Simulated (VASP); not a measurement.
## SiC (Moissanite 6H): structure and properties in VASP

What structure and properties does PBE give SiC (Moissanite 6H), and how near are they to the measured ones? The steps: relaxing cell and atoms (PBE), single point with fields (PBE), band structure (PBE), density of states (PBE), vibrations at Γ (PBE) and response to an electric field (PBE). The start is a cell from a database of measured crystal structures.

Method: PBE; plane waves and PAW (Si, C), in VASP 6.6.1.

Experimental background.

“Charge spill-out and work function of few-layer graphene on SiC(0001)” (2018, arxiv:1806.04908) quotes from earlier work for SiC, 6H (bulk crystal, literature): band gap (indirect gap, experimental literature value) 3.03 eV [Literature value cited in passing in the theory part; temperature and measurement method …].

Report form: the programs' logs are mostly left out.

The database entry behind the starting cell differs from later determinations by our own check (an axis about 0.5 % long against later determinations), so it need not match the best structure at ambient conditions.

### Step 1. The structure

Before any relaxation, the start is as follows. Symmetry: P6_3mc, No. 186, hexagonal system. The conventional cell has a = 3.095 Å, b = 3.095 Å, c = 15.170 Å, α = 90.00°, β = 90.00°, γ = 120.00°. Nearest to Si lie 4 C at 1.90 Å. Nearest to C lie 4 Si at 1.90 Å. Nearest to C lie 4 Si at 1.90 Å. Farther neighbours are not listed.

Structure file:

```cif
data_structure
_symmetry_space_group_name_H-M 'P6_3mc'
_symmetry_Int_Tables_number 186
_cell_length_a 3.0950
_cell_length_b 3.0950
_cell_length_c 15.1700
_cell_angle_alpha 90.000
_cell_angle_beta 90.000
_cell_angle_gamma 120.000
_cell_volume 125.85
loop_
_atom_site_label
_atom_site_type_symbol
_atom_site_symmetry_multiplicity
_atom_site_Wyckoff_symbol
_atom_site_fract_x
_atom_site_fract_y
_atom_site_fract_z
_atom_site_occupancy
Si1 Si 2 a 0.00000 0.00000 0.12500 1
Si2 Si 2 b 0.33333 0.66667 0.29170 1
Si3 Si 2 b 0.33333 0.66667 0.95830 1
C1 C 2 a 0.00000 0.00000 0.00000 1
C2 C 2 b 0.33333 0.66667 0.16670 1
C3 C 2 b 0.33333 0.66667 0.83330 1
```

### Step 2. Relaxing cell and atoms (PBE)

Properties are meant for the cell that this level of theory prefers, so cell and atoms are relaxed first (ISIF = 3) until forces and stress are small; EDIFFG sets the threshold. PBE, the usual starting point, adds the gradient of the density.

Input file INCAR:

```
SYSTEM = SiC
PREC = Accurate
ENCUT = 520
EDIFF = 1E-06
NELM = 100
ISMEAR = 0
SIGMA = 0.05
LREAL = .FALSE.
ALGO = Normal
GGA = PE
NBANDS = 36
LORBIT = 11
LWAVE = .FALSE.
LCHARG = .FALSE.
KPAR = 8
IBRION = 2
NSW = 60
ISIF = 3
EDIFFG = -0.01
```

Input file POSCAR:

```
SiC
1.0
    3.0950000000      0.0000000000      0.0000000000
   -1.5475000000      2.6803486247      0.0000000000
    0.0000000000      0.0000000000     15.1700000000
Si C
6 6
Direct
    0.0000000000      0.0000000000      0.1250000000
    0.0000000000      0.0000000000      0.6250000000
    0.3333333333      0.6666666667      0.2917000000
    0.6666666667      0.3333333333      0.7917000000
    0.3333333333      0.6666666667      0.9583000000
    0.6666666667      0.3333333333      0.4583000000
    0.0000000000      0.0000000000      0.0000000000
    0.0000000000      0.0000000000      0.5000000000
    0.3333333333      0.6666666667      0.1667000000
    0.6666666667      0.3333333333      0.6667000000
    0.3333333333      0.6666666667      0.8333000000
    0.6666666667      0.3333333333      0.3333000000
```

Input file KPOINTS:

```
Automatic mesh
0
Gamma
8 8 2
0 0 0
```

The projector-augmented-wave data sets are Si and C (PBE family, release 64).

The run is started by

```console
$ mpirun -np 8 vasp_std
```

Wall time 27 s (8 MPI ranks of Intel Xeon 6975P-C (Granite Rapids), shared host); peak memory 2.4 GiB; 2.7 min of CPU time.

The gap is read on the k-mesh alone, so it is an upper bound where the band edges lie off the mesh. The run keeps the 12 symmetry operations of its start, so it cannot find a distortion of lower symmetry.

Relaxation path:

```csv
step,energy less that of the first step (eV),largest force (eV/Å),pressure (GPa),volume (Å³)
1,0.0000,0.1421,0.18,125.85
2,-0.0001,0.1097,-0.18,126.07
3,-0.0010,0.0293,0.00,125.96
4,-0.0011,0.0044,-0.02,125.97
```

| conventional cell, symmetrised | before | after | change |
| --- | --- | --- | --- |
| a (Å) | 3.095 | 3.095 | -0.0 % |
| b (Å) | 3.095 | 3.095 | -0.0 % |
| c (Å) | 15.170 | 15.185 | +0.1 % |
| volume (Å³/atom) | 10.49 | 10.50 | +0.1 % |

Final coordinates:

```xyz
12
Lattice="3.0949 0.0000 0.0000 -1.5475 2.6803 0.0000 0.0000 0.0000 15.1854" Properties=species:S:1:pos:R:3 pbc="T T T"
Si    0.0000    0.0000    1.8989
Si    0.0000    0.0000    9.4915
Si    0.0000    1.7868    4.4312
Si    1.5475    0.8934   12.0239
Si    0.0000    1.7868   14.5524
Si    1.5475    0.8934    6.9597
C     0.0000    0.0000   -0.0047
C     0.0000    0.0000    7.5880
C     0.0000    1.7868    2.5333
C     1.5475    0.8934   10.1260
C     0.0000    1.7868   12.6541
C     1.5475    0.8934    5.0615
```

Numbers from this step:

- electrons: 48
- bands: 36
- irreducible k-points: 20
- symmetry operations: 12
- free energy (TOTEN): -90.3702 eV
- Fermi energy: 8.245 eV
- pressure: -0.01816 GPa
- metallic: no
- valence top at k: 0, 0, 0
- conduction bottom at k: 0.5, 0, 0
- least direct gap at k: 0.5, 0, 0
- SCF cycles over all ionic steps: 30
- gap on the k-mesh: 2.029 eV
- least direct gap on the k-mesh: 3.124 eV

It ends with a largest force of 0.004 eV/Å and a pressure of -0.02 GPa. The volume lies +0.1 % from that of the database's start.

### Step 3. Single point with fields (PBE)

The relaxed cell gets a fresh self-consistent run, on a basis set for its own volume, to fix the density and to check the remaining stress.

INCAR, as its differences from that of step 2:

```diff
@@ -13,7 +13,5 @@
 LWAVE = .FALSE.
-LCHARG = .FALSE.
-KPAR = 8
-IBRION = 2
-NSW = 60
-ISIF = 3
-EDIFFG = -0.01
+LCHARG = .TRUE.
+ISIF = 2
+LELF = .TRUE.
+LVHAR = .TRUE.
```

Input file POSCAR:

```
SiC
1.0
    3.0949066422      0.0000000000      0.0000000000
   -1.5474533211      2.6802677745      0.0000000000
    0.0000000000      0.0000000000     15.1853706574
Si C
6 6
Direct
    0.0000000000      0.0000000000      0.1250450652
    0.0000000000      0.0000000000      0.6250450652
    0.3333333333      0.6666666667      0.2918090235
    0.6666666667      0.3333333333      0.7918090235
    0.3333333333      0.6666666667      0.9583150139
    0.6666666667      0.3333333333      0.4583150139
    0.0000000000      0.0000000000      0.9996929477
    0.0000000000      0.0000000000      0.4996929477
    0.3333333333      0.6666666667      0.1668266394
    0.6666666667      0.3333333333      0.6668266394
    0.3333333333      0.6666666667      0.8333113103
    0.6666666667      0.3333333333      0.3333113103
```

KPOINTS is that of step 2.

The run is started by

```console
$ mpirun -np 8 vasp_std
```

The job ended after 10 s (8 MPI ranks; peak memory 1.1 GiB).

Numbers from this step:

```
SCF cycles   : 14
bands        : 40
Fermi energy : 8.271 eV
pressure     : -0.01776 GPa
```

Valence electrons inside each PAW sphere by angular momentum. Sphere charges, by row:

```
atom  s (e)  p (e)  d (e)  tot (e)
 Si1  0.706   0.96      0    1.666
 Si2  0.706   0.96      0    1.666
 Si3  0.706  0.961      0    1.668
 Si4  0.706  0.961      0    1.668
 Si5  0.707  0.958      0    1.665
 Si6  0.707  0.958      0    1.665
  C7  0.836  1.696      0    2.532
  C8  0.836  1.696      0    2.532
  C9  0.836  1.695      0     2.53
 C10  0.836  1.695      0     2.53
 C11  0.836  1.696      0    2.531
 C12  0.836  1.696      0    2.531
```

Electrostatic potential energy in the ac plane at fractional y = 0.000, with atoms of Si and C within 0.2 Å of it. With pseudopotentials it is smooth inside the atoms' cores, unlike the true potential.

Ten even steps from '0' (-67 eV) to '9' (3 eV), each cell a mean:
```
5558888888888855
9999998888899999
9999999999999999
9999999999999999
9999998888899999
9999998888899999
9999999999999999
6678999999999876
0003789999987300
1125789999987521
7789999999999987
6437999999999734
5558888888888855
9999998888899999
9999999999999999
9999999999999999
9999998888899999
9999998888899999
9999999999999999
6678999999999876
0003789999987300
1125789999987521
7789999999999987
6437999999999734
```
Columns run along a (3.1 Å; values clipped at the 3rd and 97th percentile), rows up along c (15.2 Å). Atoms in or near the plane, at fractional coordinates: Si at (0.00, 0.13), Si at (0.00, 0.63), C at (0.00, 0.00), C at (0.00, 0.50).

Valence density in the ac plane at fractional y = 0.000, with atoms of Si and C within 0.2 Å of it. It is the smooth field of the valence electrons, not physical close to the nuclei.

Ten even steps from '0' (0.0 e/Å³) to '9' (1.6 e/Å³), each cell a mean:
```
8876432212234678
2221111111111122
0000011111110000
0001123343321100
0001123444321100
0000111222111000
0000111111111000
1112222222222211
0012332222233210
1122211111112221
6543211000112345
9996421111124699
8876432212234678
2221111111111122
0000011111110000
0001123343321100
0001123444321100
0000111222111000
0000111111111000
1112222222222211
0012332222233210
1122211111112221
6543211000112345
9996421111124699
```
Columns run along a (3.1 Å), rows up along c (15.2 Å). Atoms in or near the plane, at fractional coordinates: Si at (0.00, 0.13), Si at (0.00, 0.63), C at (0.00, 0.00), C at (0.00, 0.50).

ELF in the ac plane at fractional y = 0.000, with atoms of Si and C within 0.2 Å of it. It is the smooth field of the valence electrons, not physical close to the nuclei.

Ten even steps from '_' (0.03) to '@' (0.91), each cell a mean:
```
==++##%%@@%%##++--++##%%@@%%##++
============----------==========
________..::==++++++==::..______
______..==**##%%%%%%##**==..____
____..--++##@@@@@@@@@@##++--..__
______..::--==++++++==--::..____
____....::::--======--::::....__
::::==++******************++==::
__..--**%%%%%%######%%%%%%**--..
++==========----------==========
@@@@@@%%**--..______..--**%%@@@@
::--**%%%%##++--::--++##%%%%**--
==++##%%@@%%##++--++##%%@@%%##++
============----------==========
________..::==++++++==::..______
______..==**##%%%%%%##**==..____
____..--++##@@@@@@@@@@##++--..__
______..::--==++++++==--::..____
____....::::--======--::::....__
::::==++******************++==::
__..--**%%%%%%######%%%%%%**--..
++==========----------==========
@@@@@@%%**--..______..--**%%@@@@
::--**%%%%##++--::--++##%%%%**--
```
Columns run along a (3.1 Å), rows up along c (15.2 Å). Atoms in or near the plane, at fractional coordinates: Si at (0.00, 0.13), Si at (0.00, 0.63), C at (0.00, 0.00), C at (0.00, 0.50).

In this run the pressure is -0.02 GPa, small enough to go on.

### Step 4. Band structure (PBE)

The mesh alone shows little of the dispersion and can miss band extrema, so KPOINTS_OPT adds a path through the symmetry points after the self-consistent cycle.

Input file INCAR:

```
SYSTEM = SiC
PREC = Accurate
ENCUT = 520
EDIFF = 1E-06
NELM = 100
ISMEAR = 0
SIGMA = 0.05
LREAL = .FALSE.
ALGO = Normal
GGA = PE
NBANDS = 52
LORBIT = 11
LWAVE = .FALSE.
LCHARG = .FALSE.
KPAR = 8
```

POSCAR is that of step 3.

KPOINTS is that of step 3.

Input file KPOINTS_OPT:

```
Line mode
12
Line-mode
Reciprocal
  0.00000000   0.00000000   0.00000000 GAMMA
  0.50000000   0.00000000   0.00000000 M

  0.50000000   0.00000000   0.00000000 M
  0.33333333   0.33333333   0.00000000 K

  0.33333333   0.33333333   0.00000000 K
  0.00000000   0.00000000   0.00000000 GAMMA

  0.00000000   0.00000000   0.00000000 GAMMA
  0.00000000   0.00000000   0.50000000 A

  0.00000000   0.00000000   0.50000000 A
  0.50000000   0.00000000   0.50000000 L

  0.50000000   0.00000000   0.50000000 L
  0.33333333   0.33333333   0.50000000 H

  0.33333333   0.33333333   0.50000000 H
  0.00000000   0.00000000   0.50000000 A

  0.50000000   0.00000000   0.50000000 L
  0.50000000   0.00000000   0.00000000 M

  0.33333333   0.33333333   0.00000000 K
  0.33333333   0.33333333   0.50000000 H
```

The run is started by

```console
$ mpirun -np 8 vasp_std
```

Run time: 46 s. Hardware: 8 MPI ranks; peak memory 3.1 GiB.

This step gave:

```yaml
bands: 52
fermi_energy: 8.285 eV
pressure: -0.01820 GPa
least_gap_on_mesh_and_path: 2.023 eV
least_direct_gap_on_mesh_and_path: 3.124 eV
conduction_bottom_at_k: 0.5, 0, 0.2273
```

The electronic bands at the labelled points (eV, zero at the valence-band top; v1 is the highest filled band, c1 the lowest empty one):

```csv
point,v4,v3,v2,v1,c1,c2,c3,c4
Γ,-0.30,-0.04,0.00,0.00,5.05,5.22,5.63,6.14
0.55 of the way,-1.24,-1.21,-0.81,-0.61,3.39,3.58,4.14,4.76
M,-1.80,-1.77,-1.65,-1.10,2.03,2.21,3.19,3.87
0.55 of the way,-2.48,-2.21,-2.06,-1.76,2.91,3.60,4.46,4.99
K,-3.12,-2.19,-2.05,-2.05,3.48,3.48,3.75,5.05
0.45 of the way,-2.00,-1.81,-1.31,-0.87,4.62,4.64,4.79,4.96
Γ,-0.30,-0.04,0.00,0.00,5.05,5.22,5.63,6.14
0.45 of the way,-0.21,-0.20,-0.02,-0.02,5.07,5.19,5.69,6.05
A,-0.10,-0.10,-0.10,-0.10,5.12,5.12,5.86,5.86
0.55 of the way,-1.10,-1.10,-0.79,-0.79,3.49,3.49,4.48,4.48
L,-1.70,-1.70,-1.30,-1.30,2.07,2.07,3.41,3.41
0.45 of the way,-2.57,-2.57,-1.61,-1.61,3.09,3.09,4.45,4.45
H,-2.61,-2.61,-2.24,-2.24,3.67,3.67,4.32,4.32
0.45 of the way,-2.22,-2.22,-0.96,-0.96,4.52,4.52,4.98,4.98
A,-0.10,-0.10,-0.10,-0.10,5.12,5.12,5.86,5.86
jump to L,-1.70,-1.70,-1.30,-1.30,2.07,2.07,3.41,3.41
0.45 of the way,-1.95,-1.62,-1.50,-1.16,2.02,2.16,3.27,3.62
M,-1.80,-1.77,-1.65,-1.10,2.03,2.21,3.19,3.87
jump to K,-3.12,-2.19,-2.05,-2.05,3.48,3.48,3.75,5.05
0.45 of the way,-2.98,-2.29,-2.12,-2.12,3.55,3.55,3.88,4.84
H,-2.61,-2.61,-2.24,-2.24,3.67,3.67,4.32,4.32
```

Of the projections kept (Si, C), the largest for each band there; the rest of the weight can lie on other orbitals:

```
point      v4      v3      v2      v1       c1       c2       c3       c4
    Γ  C 0.84  C 0.89  C 0.90  C 0.90  Si 0.59  Si 0.61  Si 0.58  Si 0.58
    M  C 0.67  C 0.67  C 0.68  C 0.73   C 0.58  Si 0.58  Si 0.72   C 0.56
    K  C 0.58  C 0.64  C 0.64  C 0.64  Si 0.56  Si 0.56  Si 0.58   C 0.79
    Γ  C 0.84  C 0.89  C 0.90  C 0.90  Si 0.59  Si 0.61  Si 0.58  Si 0.58
    A  C 0.88  C 0.88  C 0.88  C 0.88  Si 0.60  Si 0.60  Si 0.60  Si 0.60
    L  C 0.68  C 0.68  C 0.71  C 0.71  Si 0.52  Si 0.52  Si 0.64  Si 0.64
```

The path finds the gap of the mesh within 0.02 eV, so the mesh comes close to both band edges.

### Step 5. Density of states (PBE)

A density of states needs more k-points than a total energy; ISMEAR = -5 takes tetrahedra, and LORBIT projects the states on the PAW spheres. The mesh is finer than in the run before.

INCAR, as its differences from that of step 4:

```diff
@@ -5,3 +5,3 @@
 NELM = 100
-ISMEAR = 0
+ISMEAR = -5
 SIGMA = 0.05
@@ -15 +15,2 @@
 KPAR = 8
+NEDOS = 2001
```

POSCAR is that of step 4.

Input file KPOINTS:

```
Automatic mesh
0
Gamma
12 12 3
0 0 0
```

The run is started by

```console
$ mpirun -np 8 vasp_std
```

Elapsed: 23 s, on 8 MPI ranks; peak memory 3 GiB; 2.4 min of CPU time.

This step gave:

```yaml
irreducible_k_points: 38
free_energy_toten: -90.3737 eV
fermi_energy: 7.998 eV
pressure: -0.02034 GPa
conduction_bottom_at_k: 0.5, 0, 0.3333
least_direct_gap_on_the_k_mesh: 3.125 eV
```

The density of states has structure finer than the step of the table below, so its rows give means over 0.5 eV, whole bins alone (the curve runs from -12.0 to 5.40 eV). Peaks (eV: height): total -10.41: 5.87, -7.28: 6.61, -3.25: 7.08, -1.60: 7.63; C p -7.28: 1.14, -3.25: 2.04, -1.60: 2.81, 4.58: 0.459; Si p -4.15: 0.816, -3.25: 1.25, -2.34: 1.25, -1.68: 1.23; Si s -7.28: 1.72, -6.87: 1.08; C s -10.41: 2.49, -6.87: 0.326.

States under -12.0 eV and over 5.4 eV are left out. Table of density of states by energy, zero at the valence-band top; means over each step; values in states/eV/cell:

```
energy (eV)   total      C p    Si p     Si s      C s
      -11.5    3.64   0.0464   0.262    0.438     1.26
      -11.0    3.49   0.0366   0.306    0.293     1.31
      -10.5    3.80   0.0206   0.415    0.128     1.58
      -10.0  0.0950   2.3e-4  0.0109  0.00132   0.0416
       -9.5       0        0       0        0        0
       -9.0       0        0       0        0        0
       -8.5   0.149   0.0242  0.0141   0.0285  0.00333
       -8.0    1.91    0.317   0.165    0.398   0.0507
       -7.5    4.59    0.786   0.309     1.13    0.149
       -7.0    4.77    0.828   0.327     1.12    0.260
       -6.5    3.42    0.604   0.300    0.612    0.287
       -6.0    2.32    0.429   0.240    0.312    0.215
       -5.5    2.64    0.540   0.351    0.229    0.172
       -5.0    4.20    0.933   0.618    0.278    0.197
       -4.5    4.03    0.967   0.638    0.229    0.132
       -4.0    4.43     1.13   0.715    0.222    0.141
       -3.5    5.64     1.56   0.959    0.212    0.132
       -3.0    6.02     1.79    1.05    0.175    0.109
       -2.5    6.52     2.10    1.14    0.123   0.0802
       -2.0    6.66     2.30    1.11   0.0888   0.0646
       -1.5    7.12     2.66    1.11   0.0628   0.0491
       -1.0    4.45     1.79   0.604   0.0253   0.0213
       -0.5    2.51     1.09   0.259  0.00751   0.0100
        0.0   0.478    0.221  0.0364   1.2e-4   1.9e-4
        0.5       0        0       0        0        0
        1.0       0        0       0        0        0
        1.5       0        0       0        0        0
        2.0   0.142  0.00643  0.0131  0.00230   0.0109
        2.5   0.973   0.0515  0.0927   0.0226   0.0682
        3.0    1.36   0.0925   0.130   0.0401   0.0786
        3.5    2.32    0.169   0.216    0.105    0.108
        4.0    3.13    0.264   0.296    0.164    0.131
        4.5    3.76    0.387   0.354    0.203    0.126
        5.0    3.85    0.348   0.360    0.379    0.139
```

The gap on this mesh is 2.03 eV. In the top eV of the valence band the largest shares in the PAW spheres are C p 43 % and Si p 11 %. The rest lies in smaller channels or between the spheres.

### Step 6. Vibrations at Γ (PBE)

Zone-centre modes test whether the atoms sit at a minimum within this cell. IBRION = 8 takes the force constants from linear response, which needs tightly converged orbitals.

Input file INCAR:

```
SYSTEM = SiC
PREC = Accurate
ENCUT = 520
EDIFF = 1E-08
NELM = 100
ISMEAR = 0
SIGMA = 0.05
LREAL = .FALSE.
ALGO = Normal
GGA = PE
NBANDS = 36
LORBIT = 11
LWAVE = .FALSE.
LCHARG = .FALSE.
KPAR = 8
IBRION = 8
LEPSILON = .TRUE.
ISIF = 2
```

POSCAR is that of step 5.

Input file KPOINTS:

```
Automatic mesh
0
Gamma
8 8 2
0 0 0
```

The run is started by

```console
$ mpirun -np 8 vasp_std
```

Run time: 9.3 min. Hardware: 8 MPI ranks; peak memory 7.4 GiB.

Energies printed during the response cycles are not total energies of the cell.

Numbers from this step:

```yaml
bands: 36
irreducible_k_points: 20
pressure_of_the_cell: -0.01877 GPa
largest_force_of_the_cell: 0.004202 eV/Å
fermi_energy: 8.246 eV
conduction_bottom_at_k: 0.5, 0, 0
least_direct_gap_on_the_k_mesh: 3.124 eV
```

Electronic dielectric tensor with local fields:

```
7.13 0.00 0.00
0.00 7.13 0.00
0.00 0.00 7.26
```

Ionic part of the static dielectric tensor:

```
3.32 0.00 0.00
0.00 3.32 0.00
0.00 0.00 3.56
```

Born effective charge (e), principal values of the symmetric part by kind of site:

| atom | atoms with these values | low | middle | high | mean |
| --- | --- | --- | --- | --- | --- |
| Si1 | 2 | 2.59 | 2.67 | 2.67 | 2.64 |
| Si3 | 2 | 2.70 | 2.70 | 2.77 | 2.72 |
| Si5 | 2 | 2.68 | 2.68 | 2.86 | 2.74 |
| C7 | 2 | -2.70 | -2.70 | -2.68 | -2.69 |
| C9 | 2 | -2.79 | -2.66 | -2.66 | -2.71 |
| C11 | 2 | -2.74 | -2.68 | -2.68 | -2.70 |

In full for C11:

```
-2.68  0.00  0.00
 0.00 -2.68  0.00
 0.00  0.00 -2.74
```

Infrared lines, with heights relative to the strongest:

```csv
position (cm⁻¹),lines merged,"squared mode dipole, relative"
141,2,0.0
145,2,0.0
228,2,0.0
233,2,0.0
258,2,0.0
274,1,0.0
276,1,0.0
491,1,0.0
498,1,0.0
596,1,0.0
747,2,0.0
751,2,0.2
758,2,0.0
766,1,52
768,2,0.0
769,2,0.0
777,2,100
815,1,0.0
859,1,0.1
863,1,0.0
914,1,0.0
921,1,0.0
```

(Continued in part 2 of 2.)

[Lines on the potential files, build, host, timing and source positions are cut from VASP's logs without a mark.]

[Logs are printed without paths, hosts, clocks, repeated set-up lines and the standing remarks that a program may print on its own settings, such as how far it seeks lower states.]

[Hosts, paths, dates, database ids (printed as entryN), source tags and the programs' standing remarks are cut or masked in the printed files.]

[A measured line is paired with the nearest computed mode of its activity, which favours agreement.]

[In band tables of VASP the shares of atoms and orbitals are scaled to a sum of 1 inside the atoms' spheres.]
